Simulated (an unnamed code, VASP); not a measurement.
# Cross-check of HfS2 between VASP and the unnamed code, part 2 of 2

One calculation is typed for both programs; each brings its own data sets and cutoff. How far apart do they land?

VASP 6.6.1 and the unnamed code.

So far: Set-up; VASP: band structure, HSE06.

**3. The unnamed code: band structure, HSE06**

Level of this step: the unnamed code beside VASP: Kohn-Sham DFT, plane waves, HSE06 (unnamed code).

The unnamed code runs on its default PAW (the set named soft_2) files.

The same cell, functional, mesh and smearing now go to the unnamed code, which takes its cutoff from its data sets.

input.yaml reads:

```yaml
crystal:
  lattice:
    - [3.63966418, 0.0, 0.0]
    - [-1.81983209, 3.1520416411, 0.0]
    - [0.0, 0.0, 6.05556247]
  atoms:
    - { symbol: Hf, position: [0.0, 0.0, 0.0] }
    - { symbol: S, position: [0.66666667, 0.33333333, 0.76395205] }
    - { symbol: S, position: [0.33333333, 0.66666667, 0.23604795] }
hamiltonian:
  xc: { exchange: pbe, correlation: pbe, exx: { coeff: 0.25, omega: 0.2 } }
  pseudopotentials: { kind: paw }
kpoints:
  mp_grid: { grid: [4, 4, 3] }
  band_path:
    path:
      - [0.0, 0.0, 0.0]
      - [0.4, 0.0, 0.0]
      - [0.4, 0.2, 0.0]
      - [0.2, 0.2, 0.0]
      - [0.06667, 0.06667, 0.0]
      - [0.0, 0.0, 0.1]
      - [0.0, 0.0, 0.5]
      - [0.4, 0.0, 0.5]
      - [0.5, 0.0, 0.5]
      - [0.4, 0.2, 0.5]
      - [0.2, 0.2, 0.5]
      - [0.5, 0.0, 0.4]
      - [0.33333, 0.33333, 0.0]
      - [0.33333, 0.33333, 0.5]
    npoints: 1
scf:
  occupations: { method: gaussian, width: 0.02 }
  n_extra_bands: 7
output:
  forces: true
  stress: true
  eigenvalues: true
```

The run is started by

```sh
$ dft run input.yaml --threads 4 --pin off --max-ram 9216MiB --backend cpu --events-out ev --progress --plain --runs-dir out
```

Numbers of over 12 decimals in the logs are rounded to 6 here.

What it wrote:

```text
Warning: output.stress: scf.convergence.dr2_threshold = 1e-7 eV (the SCF's general default) is looser than the 3e-10 eV advised for a printed stress (1e-10 eV for each atom of the cell: 3). What an SCF threshold leaves in a stress goes as its square root, and in the free energy as the threshold itself, and one threshold admits the most on a small cell: [figures from the program's tests cut] Set scf.convergence.dr2_threshold to 3e-10 eV or tighter. The threshold is an SCF's pass mark: one that does not reach it within its budget of iterations ends unconverged, or closes short of it on a stop that the run arms, and scf.convergence.dr2_threshold's page says what that costs each kind of run
Warning: output.stress: scf.exx.energy_threshold = 1e-6 eV is looser than the 3e-8 eV advised for a stress under a hybrid functional (1e-8 eV for each atom of the cell: 3). Every SCF of the exchange loop can meet its threshold on dr2 while the loop round them stops early: no threshold on dr2 bounds what that leaves in the stress. Set scf.exx.energy_threshold to 3e-8 eV or tighter. The threshold is the loop's pass mark: a loop that does not reach it within its budget of cycles ends unconverged, and scf.exx.energy_threshold's page has the law
scf.n_extra_bands = 7 over 19 filled bands (N_el = 38.0): the run solves 26 bands
Engine: dft, aarch64-unknown-linux-gnu
Pseudopotentials: kind: paw
Pseudopotential: Hf, paw, valence charge 26, recommended cutoff 420 eV (normal), Hf.paw
Pseudopotential: S, paw, valence charge 6, recommended cutoff 420 eV (normal), S.paw
Functional definition: unnamed
  parameter a_1 = 0.25
  parameter omega_1 = 0.2/angstrom
  exchange = pbe_x + (-a_1)*pbe_x_sr(omega_1) + a_1*exact_x_sr(omega_1)
  correlation = pbe_c
Crystal: 3 atoms, lattice volume = 69.472 Å³
Basis set: ecut = 420 eV, 1317 PW (Γ), exchange–correlation on 50×50×90 points (8 copies of the dense FFT grid, shifted against one another)
Bands: 26, of which v1, the nominal top of the filled ones, is band 19 counted from 1 (18 counted from 0)
Symmetry: 12 space group operations
Space group: P-3m1 (ITA 164), of the structure as read, at distance tolerance 4.1e-5 Å
k-points: 9 of 48
Non-local potential: Hf, projectors of the file, l = 0: 3, l = 1: 2, l = 2: 2, l = 3: 3
Non-local potential: S, projectors of the file, l = 0: 2, l = 1: 2, l = 2: 2
PAW form: soft (Blöchl's): semilocal exchange-correlation on the pseudo side does not see the compensation charge
PAW frozen core: Hf, regenerated for the run's functional, and the local potential with it (the file was generated under x = pbe(κ = 0.804, μ = 0.219515), c = pbe(β = 0.066725))
PAW frozen core: S, regenerated for the run's functional, and the local potential with it (the file was generated under x = pbe(κ = 0.804, μ = 0.219515), c = pbe(β = 0.066725))
PAW one-centre angular grid: Hf, 590 points (default); XC on 64 Gauss nodes
PAW one-centre angular grid: S, 110 points (default); XC on 64 Gauss nodes
Initial density: superposition of atomic densities (neutral atoms: chi_scale 0, normalization atom), corrected by the library's trained network
Initial wavefunctions: pseudopotential atomic-orbital guess
Functional: x = pbe(κ = 0.804, μ = 0.219515), c = pbe(β = 0.066725), warm-up for x = pbe(κ = 0.804, μ = 0.219515) + 0.25 (exact − pbe) at short range (hse, ω = 0.2 Å⁻¹), c = pbe(β = 0.066725)
SCF iter   1: F=—  HF=-17530.109512 eV  |F-HF|=—  |Δ(HF+E_count)|=         —  Δρ=1.69e-3  dr2=1.32e-3  ethr=1.77e-3  ⟨swp⟩=9.3  Hψ=1016  notcnv=0
preconditioner: auto → none  [insulator: Δε(μ)=1.247 eV  Ē_g=13.255 eV  σ=0.020 eV  W_gap=1.00  n_scr=22 (ndim 8)  ℏωp=24.4 eV  f_vac=0.109  D(μ)=0.00/eV (n_scr^D=0)]
SCF iter   2: F=—  HF=-17530.109417 eV  |F-HF|=—  |Δ(HF+E_count)|=   9.55e-5  Δρ=7.43e-4  dr2=2.06e-4  ethr=3.47e-6  ⟨swp⟩=5.3  Hψ=811  notcnv=0  defer=2
SCF iter   3: F=-17530.109683 eV  HF=-17530.109602 eV  |F-HF|=8.06e-5  |Δ(HF+E_count)|=   1.85e-4  Δρ=3.76e-4  dr2=4.67e-5  ethr=5.41e-7  ⟨swp⟩=3.1  Hψ=550  notcnv=0  defer=1
SCF 1 stopped early in 3 iterations: F = -17530.109683 eV  dr2 = 4.67e-5
  greatest PAW one-centre occupation: 0.999 electrons in one spin orbital (limit 2), on the Hf atom at site 0 (counted from 0), in its partial waves of l = 0
Initial density: handed on by an earlier stage of this run
Initial wavefunctions: those handed on with the density
Functional: x = pbe(κ = 0.804, μ = 0.219515) + 0.25 (exact − pbe) at short range (hse, ω = 0.2 Å⁻¹), c = pbe(β = 0.066725)
Exchange kernel: α = 0.2500, screened, ω = 0.2000 Å⁻¹, Wigner–Seitz truncation, v(0) = 1100.5099 eV·Å³, q-mesh 4×4×3, nearest image of the exchange supercell L = 14.56 Å, pair-density grid 18×18×27, without the augmentation charges, whose exchange is taken in its separable form by FFT convolution over the k-point mesh (sized by the pseudopotential files, 24×24×45 at the most), smooth part of the exact exchange by density-matrix convolution
Frozen-core exchange: fock
SCF iter   1: F=—  HF=-17531.871595 eV  |F-HF|=—  |Δ(HF+E_count)|=         —  Δρ=6.30e-3  dr2=5.47e-2  ethr=1.23e-6  ⟨swp⟩=8.7  Hψ=1212  notcnv=0
preconditioner: auto → none  [insulator: Δε(μ)=2.188 eV  Ē_g=16.381 eV  σ=0.020 eV  W_gap=1.00  n_scr=22 (ndim 8)  ℏωp=24.4 eV  f_vac=0.109  D(μ)=0.00/eV (n_scr^D=0)]
[...]
SCF iter   7: F=—  HF=-17531.826741 eV  |F-HF|=—  |Δ(HF+E_count)|=   2.47e-4  Δρ=1.50e-4  dr2=4.57e-5  ethr=3.95e-8  ⟨swp⟩=4.4  Hψ=649  notcnv=0
iter 8 solved again at ethr=6.04e-10 eV; its pass at ethr=3.95e-8 eV (dr2=2.30e-7 eV) is discarded
SCF iter   8: F=-17531.826727 eV  HF=-17531.826727 eV  |F-HF|=4.77e-8  |Δ(HF+E_count)|=   1.40e-5  Δρ=2.39e-5  dr2=1.18e-6  ethr=6.04e-10  ⟨swp⟩=4.9  Hψ=1118  notcnv=0  defer=3
SCF 2 stopped early in 8 iterations: F = -17531.826727 eV  dr2 = 1.18e-6
  Residual-converged pass: ⟨swp⟩=3.0  Hψ=478  notcnv=0  max |occ|·‖R‖ = 6.6e-6 eV (tolerance 6.7e-6 eV)  dr2=1.18e-6  dr2_onsite=1.10e-7  max |Δocc| = 0.0e0
  greatest PAW one-centre occupation: 1.002 electrons in one spin orbital (limit 2), on the Hf atom at site 0 (counted from 0), in its partial waves of l = 0
hybrid outer 1: dexx = +1.528e-2 eV, tail = 1.13e-3 eV
Exchange kernel: α = 0.2500, screened, ω = 0.2000 Å⁻¹, Wigner–Seitz truncation, v(0) = 1100.5099 eV·Å³, q-mesh 4×4×3, nearest image of the exchange supercell L = 14.56 Å, pair-density grid 18×18×27, without the augmentation charges, whose exchange is taken in its separable form by FFT convolution over the k-point mesh (sized by the pseudopotential files, 24×24×45 at the most), smooth part of the exact exchange by density-matrix convolution
Frozen-core exchange: fock
SCF iter   1: F=—  HF=-17531.826497 eV  |F-HF|=—  |Δ(HF+E_count)|=         —  Δρ=9.89e-5  dr2=1.27e-5  ethr=1.49e-5  ⟨swp⟩=2.3  Hψ=471  notcnv=0
preconditioner: auto → none  [insulator: Δε(μ)=2.122 eV  Ē_g=16.115 eV  σ=0.020 eV  W_gap=1.00  n_scr=22 (ndim 8)  ℏωp=24.4 eV  f_vac=0.110  D(μ)=0.00/eV (n_scr^D=0)]
SCF iter   2: F=—  HF=-17531.826494 eV  |F-HF|=—  |Δ(HF+E_count)|=   2.54e-6  Δρ=2.87e-5  dr2=4.10e-7  ethr=3.25e-8  ⟨swp⟩=3.0  Hψ=455  notcnv=0
SCF iter   3: F=—  HF=-17531.826495 eV  |F-HF|=—  |Δ(HF+E_count)|=   1.22e-6  Δρ=8.19e-6  dr2=6.86e-8  ethr=6.78e-10  ⟨swp⟩=4.1  Hψ=693  notcnv=0
SCF iter   4: F=—  HF=-17531.826495 eV  |F-HF|=—  |Δ(HF+E_count)|=   2.44e-8  Δρ=1.33e-6  dr2=2.53e-9  ethr=1.57e-10  ⟨swp⟩=3.0  Hψ=504  notcnv=0
SCF iter   5: F=-17531.826495 eV  HF=-17531.826495 eV  |F-HF|=6.40e-10  |Δ(HF+E_count)|=   1.78e-8  Δρ=1.09e-6  dr2=9.36e-10  ethr=2.14e-12  ⟨swp⟩=4.4  Hψ=775  notcnv=0  defer=1
SCF 3 converged in 5 iterations: F = -17531.826495 eV  dr2 = 9.36e-10
  Residual-converged pass: ⟨swp⟩=2.7  Hψ=417  notcnv=0  max |occ|·‖R‖ = 5.4e-7 eV (tolerance 5.4e-7 eV)  dr2=9.35e-10  dr2_onsite=4.43e-11  max |Δocc| = 0.0e0
hybrid outer 2: dexx = +1.439e-6 eV, tail = 8.20e-8 eV, Δε = 5.87e-3 eV (about 2.20e-4 eV left of the loop's levels), ΔF = 1.49e-2 eV/Å (tail 2.65e-3)
Exchange kernel: α = 0.2500, screened, ω = 0.2000 Å⁻¹, Wigner–Seitz truncation, v(0) = 1100.5099 eV·Å³, q-mesh 4×4×3, nearest image of the exchange supercell L = 14.56 Å, pair-density grid 18×18×27, without the augmentation charges, whose exchange is taken in its separable form by FFT convolution over the k-point mesh (sized by the pseudopotential files, 24×24×45 at the most), smooth part of the exact exchange by density-matrix convolution
Frozen-core exchange: fock
SCF iter   1: F=—  HF=-17531.826495 eV  |F-HF|=—  |Δ(HF+E_count)|=         —  Δρ=2.86e-6  dr2=3.54e-9  ethr=1.08e-9  ⟨swp⟩=5.4  Hψ=545  notcnv=0
preconditioner: auto → none  [insulator: Δε(μ)=2.124 eV  Ē_g=16.115 eV  σ=0.020 eV  W_gap=1.00  n_scr=22 (ndim 8)  ℏωp=24.4 eV  f_vac=0.110  D(μ)=0.00/eV (n_scr^D=0)]
SCF iter   2: F=-17531.826495 eV  HF=-17531.826495 eV  |F-HF|=2.84e-10  |Δ(HF+E_count)|=  3.71e-10  Δρ=5.84e-7  dr2=4.92e-10  ethr=6.72e-12  ⟨swp⟩=4.0  Hψ=581  notcnv=0
SCF 4 converged in 2 iterations: F = -17531.826495 eV  dr2 = 4.92e-10
  Residual-converged pass: ⟨swp⟩=3.0  Hψ=439  notcnv=0  max |occ|·‖R‖ = 8.8e-7 eV (tolerance 9.2e-7 eV)  dr2=4.95e-10  dr2_onsite=7.94e-11  max |Δocc| = 0.0e0
hybrid outer 3: dexx = +9.680e-10 eV, tail = 1.35e-9 eV, Δε = 1.22e-4 eV (about 2.75e-5 eV left of the loop's levels), ΔF = 1.03e-5 eV/Å (tail 2.62e-4)
NSCF: frozen V_eff on 14 k-points
hybrid SCF converged: 3 outer / 15 inner (+3 warm-up), last move |dexx| = 9.68e-10 eV, tail = 1.35e-9 eV
Stability not checked: this state was not tested for a lower state beside it, because the functional holds exact exchange (a hybrid, or Hartree-Fock), whose exchange loop this test does not read (fock_operator; see scf.lower_state_search)
Free energy (F): -17531.826495 eV
Frozen-core exchange: fock
Harris-Foulkes:  -17531.826495 eV  (|F-HF|=2.84e-10)
Internal energy: -17531.826495 eV  (E = F + TS)
E sigma→0 (E₀):  -17531.826495 eV
Fermi energy:    8.887179 eV
--- Per-component energies (eV) ---
  E_band       = -322.632276
  E_kinetic    = 629.957165
  E_local      = -8452.742016  (includes V_loc(G=0)·N_el)
  E_nonlocal   = -1202.153306
  E_hartree    = 3897.014526
  E_xc         = -391.611429
  E_vxc        = -349.328410  (∫ρ·V_xc dr)
  E_exx        = -138.404504  (= α·E_x^exact, valence–valence)
  E_paw        = -8078.548445  (= ΣΔE_a)
  E_vpaw       = 1534.413962  (= ΣTr[D̂ρ^β])
  E_aug_tail   = 0.000002  (compensation charges beyond the density's cutoff)
  E_ewald      = -3796.304433
  E_core_change = 0.965945  (= ΣΔE_core)
  E_smearing   = -0.000000  (= −TS)
  E_closure    = 0.000001  (closes the sum)
  Σ components = -17531.826495   (vs F -17531.826495, Δ=0.00e0)
--- Forces (eV/Å), atoms counted from 1 ---
  atom   1  Hf    -0.00000000     0.00000000     0.00000000
  atom   2  S      0.00000000     0.00000000    -0.03752446
  atom   3  S     -0.00000000    -0.00000000     0.03752446
  max |Σ_I F_I| component: 5.26e-30 eV/Å
--- Stress (GPa, compression-positive) ---
        1.369978      -0.000000       0.000000
        0.000000       1.369978       0.000000
        0.000000       0.000000       1.159790
  P = ⅓ Tr σ = 1.2999 GPa (12.999 kbar)
--- Band table (eV; the first three rows and the last of 9) ---
  k-point 0: bands = [... 15 lower, 4.8057, 7.8129, 7.8254, 7.8254, 10.8546, 10.8546, 11.6216, 14.4615, ... 3 higher]
  k-point 1: bands = [... 15 lower, 4.8273, 6.6171, 7.7545, 7.7545, 10.8298, 10.8298, 11.8567, 14.7992, ... 3 higher]
  k-point 2: bands = [... 15 lower, 5.0541, 5.1023, 6.8042, 7.4716, 10.4804, 12.2115, 12.5046, 14.3920, ... 3 higher]
  k-point 8: bands = [... 15 lower, 4.8311, 5.4335, 5.6836, 6.4995, 11.4481, 11.8750, 13.0662, 14.3832, ... 3 higher]
```

Run time: 39 s. Hardware: 4 threads of Arm Neoverse V2, shared host; peak memory 0.8 GiB.

The column dr2 measures how far the density is from self-consistency, as an energy; F and HF (Harris–Foulkes) agree once it is small.

**4. Differences**

Known differences besides the PAW data sets themselves: exact exchange at q = 0 is treated differently, which shows on coarse meshes; VASP keeps PBE cores, the unnamed code makes them for the functional; the data sets hold 38 valence electrons in the unnamed code (default PAW (the set named soft_2) files) and 22 in VASP; the cutoff is 420 eV in the unnamed code and 400 eV in VASP; VASP takes a coarser grid for exact exchange (PRECFOCK = Fast). Total energies have different zeros and are not compared.

Compared:

| quantity | unnamed code | VASP | difference |
| --- | --- | --- | --- |
| gap over the path points (eV) | 2.024 | 2.002 | +0.022 |

Forces (eV/Å; atoms numbered as in POSCAR):

| atom | unnamed code x, y, z | VASP x, y, z |
| --- | --- | --- |
| Hf1 | 0.000, 0.000, 0.000 | 0.000, 0.000, 0.000 |
| S2 | 0.000, 0.000, -0.038 | 0.000, 0.000, 0.105 |
| S3 | 0.000, 0.000, 0.038 | 0.000, 0.000, -0.105 |

Levels at points of the path, from each program's valence-band top (eV; 4 filled, then empty):

```
k (reciprocal lattice)                                 unnamed                                    VASP
     0.000 0.000 0.000  -3.07 -0.07 -0.05 -0.05 2.98 2.98 3.74  -3.06 -0.07 -0.05 -0.05 2.94 2.94 3.70
     0.400 0.000 0.000  -2.91 -2.71 -1.51 -1.39 2.24 5.04 5.24  -2.91 -2.70 -1.52 -1.38 2.21 4.99 5.20
     0.400 0.200 0.000  -2.96 -2.47 -2.32 -1.77 3.31 4.79 4.95  -2.95 -2.46 -2.33 -1.76 3.28 4.75 4.91
     0.200 0.200 0.000  -3.32 -2.69 -2.09 -0.88 3.32 4.01 5.37  -3.32 -2.68 -2.08 -0.87 3.29 3.98 5.32
     0.067 0.067 0.000   -2.99 -0.96 -0.45 0.00 3.15 3.23 4.01   -2.98 -0.96 -0.45 0.00 3.12 3.20 3.97
     0.000 0.000 0.100  -3.07 -0.22 -0.06 -0.06 2.97 2.97 3.79  -3.06 -0.22 -0.06 -0.06 2.94 2.94 3.75
     0.000 0.000 0.500  -3.04 -1.72 -0.15 -0.15 2.94 2.94 4.02  -3.03 -1.72 -0.14 -0.14 2.91 2.91 3.97
     0.400 0.000 0.500  -2.81 -2.37 -1.24 -1.06 2.11 5.07 5.16  -2.80 -2.36 -1.23 -1.07 2.09 5.01 5.12
     0.500 0.000 0.500  -2.85 -2.50 -1.23 -1.03 2.02 5.21 5.27  -2.84 -2.50 -1.22 -1.03 2.00 5.15 5.22
     0.400 0.200 0.500  -2.96 -2.58 -2.04 -1.46 3.11 4.80 4.96  -2.95 -2.58 -2.04 -1.46 3.09 4.75 4.91
```

The forces differ by 67 meV/Å r.m.s., which is 135.7 % of the r.m.s. force of 0.05 eV/Å (both taken over all components). Among the levels compared (up to four filled and three empty ones at each point), filled levels agree within 19 meV and empty ones within 58 meV.

**5. Further runs**

The difference is large enough to ask for its cause, so further runs change the set-up of one program at a time, as the table lists.

```csv
run,r.m.s. force difference (meV/Å)
as above,67
"cores kept as stored, as VASP does",65
The unnamed code's larger PAW set (cutoff 620 eV),69
norm-conserving potentials (cutoff 789 eV),83
```

Wall times of the further runs, in the table's order: the unnamed code 40 s, the unnamed code 1.9 min and the unnamed code 37 s, on 4 threads of Arm Neoverse V2, shared host.

**6. Outcome**

| Item | Value |
| --- | --- |
| r.m.s. force difference (band structure, HSE06) | 67 meV/Å |

**Reading.** The r.m.s. force difference is 67 meV/Å (band structure, HSE06), beyond the 12 meV/Å picked in this series as the mark of a large difference. For band structure, HSE06: no further run halves the r.m.s. force difference; only the unnamed code's side was varied, and the unnamed code's runs with other potentials lie closer to each other than to VASP, which for this quantity points to VASP's side; this was not tested here. How closely two codes agree says nothing of how well the functional describes the real material.

[Lines on the potential files, build, host, timing and source positions are cut from VASP's logs without a mark.]

[Logs are printed without paths, hosts, clocks, repeated set-up lines and the standing remarks that a program may print on its own settings, such as how far it seeks lower states.]

[Hosts, paths, dates, database ids (printed as entryN), source tags and the programs' standing remarks are cut or masked in the printed files.]
